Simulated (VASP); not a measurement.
# Pd: intraband terms of a metal's spectrum

Pd, Im-3m (no. 229), 1 atom in the cell. PBE, independent-particle dielectric function; PAW potentials Pd (PBE set).

## Input

INCAR.step1:
```
SYSTEM = Pd
PREC = Accurate ; ENCUT = 290
ISMEAR = 1 ; SIGMA = 0.1
EDIFF = 1E-7 ; LASPH = .True.
KPAR = 4 ; LWAVE = .False.
LCHARG = .True. ; LMAXMIX = 4
```

INCAR.step2:
```
SYSTEM = Pd
PREC = Accurate ; ENCUT = 290
ISMEAR = 0 ; SIGMA = 0.3
EDIFF = 1E-6 ; LASPH = .True.
KPAR = 4 ; LWAVE = .True.
LCHARG = .False. ; LMAXMIX = 4
ICHARG = 11 ; NBANDS = 19
NEDOS = 3000 ; OMEGAMAX = 30
CSHIFT = 0.1
```

INCAR.step3, as INCAR.step2 but for:
```
- LWAVE = .True.
+ LWAVE = .False.
+ LOPTICS = .True.
+ ALGO = None
+ NELM = 1
+ ISTART = 1
```

INCAR.step4, as INCAR.step3 but for:
```
+ WPLASMAI = 0.03
```

INCAR.step5 to INCAR.step6 change the same tag again: WPLASMAI = 0.1, 0.3.

INCAR.step7, as INCAR.step6 but for:
```
- WPLASMAI = 0.3
+ RTIME = 20
```

INCAR.step8, as INCAR.step7 but for:
```
- RTIME = 20
+ RTIME = 40
```

INCAR.step9, as INCAR.step8 but for:
```
- RTIME = 40
+ LNABLA = .True.
```

INCAR.step10, as INCAR.step9 but for:
```
- ISMEAR = 0
- LNABLA = .True.
+ ISMEAR = -5
```

KPOINTS.step1:
```
k-points
0
Gamma
  12 12 12
```

KPOINTS.step2:
```
k-points
0
Gamma
  24 24 24
```

POSCAR:
```
Pd
1.0
   -1.5722810000      1.5722810000      1.5722810000
    1.5722810000     -1.5722810000      1.5722810000
    1.5722810000      1.5722810000     -1.5722810000
Pd
1
Direct
    0.0000000000      0.0000000000      0.0000000000
```

Commands (each step's output is kept before the next begins):
```
cat potpaw_PBE.64/Pd/POTCAR > POTCAR
cp INCAR.step1 INCAR
cp KPOINTS.step1 KPOINTS
mpirun -np 4 vasp_std > vasp.out
cp INCAR.step2 INCAR
cp KPOINTS.step2 KPOINTS
mpirun -np 4 vasp_std > vasp.out
cp INCAR.step3 INCAR
mpirun -np 4 vasp_std > vasp.out
cp INCAR.step4 INCAR
mpirun -np 4 vasp_std > vasp.out
cp INCAR.step5 INCAR
mpirun -np 4 vasp_std > vasp.out
cp INCAR.step6 INCAR
mpirun -np 4 vasp_std > vasp.out
cp INCAR.step7 INCAR
mpirun -np 4 vasp_std > vasp.out
cp INCAR.step8 INCAR
mpirun -np 4 vasp_std > vasp.out
cp INCAR.step9 INCAR
mpirun -np 4 vasp_std > vasp.out
cp INCAR.step10 INCAR
mpirun -np 4 vasp_std > vasp.out
```

## Result

- Bands: 19

One ground state, settings moved in the last step alone:

| Settings | Plasma frequency (eV) | Im ε at 0.5 eV | Im ε at 1 eV | Im ε at 2 eV | Im ε at 4 eV | Time (s) |
|---|---|---|---|---|---|---|
| interband part alone | 7.56 | 34.9 | 30.8 | 13.9 | 5.7 | 8 |
| Drude term, WPLASMAI 0.03 | 7.56 | 48.6 | 32.5 | 14.1 | 5.7 | 8 |
| Drude term, WPLASMAI 0.1 | 7.56 | 78.9 | 36.5 | 14.6 | 5.8 | 7 |
| Drude term, WPLASMAI 0.3 | 7.56 | 135.8 | 46.6 | 16.0 | 6.0 | 7 |
| relaxation time RTIME 20 fs | 7.56 | 49.9 | 32.7 | 14.1 | 5.7 | 7 |
| relaxation time RTIME 40 fs | 7.56 | 42.4 | 31.8 | 14.0 | 5.7 | 7 |
| transversal form (LNABLA) | 7.24 | 30.9 | 28.0 | 13.2 | 5.6 | 7 |
| tetrahedron method | – | – | – | – | – | no result |

VASP 6.6.1 took 65 s on 4 cores (AMD EPYC 7R43 (Zen 3)), a shared host.
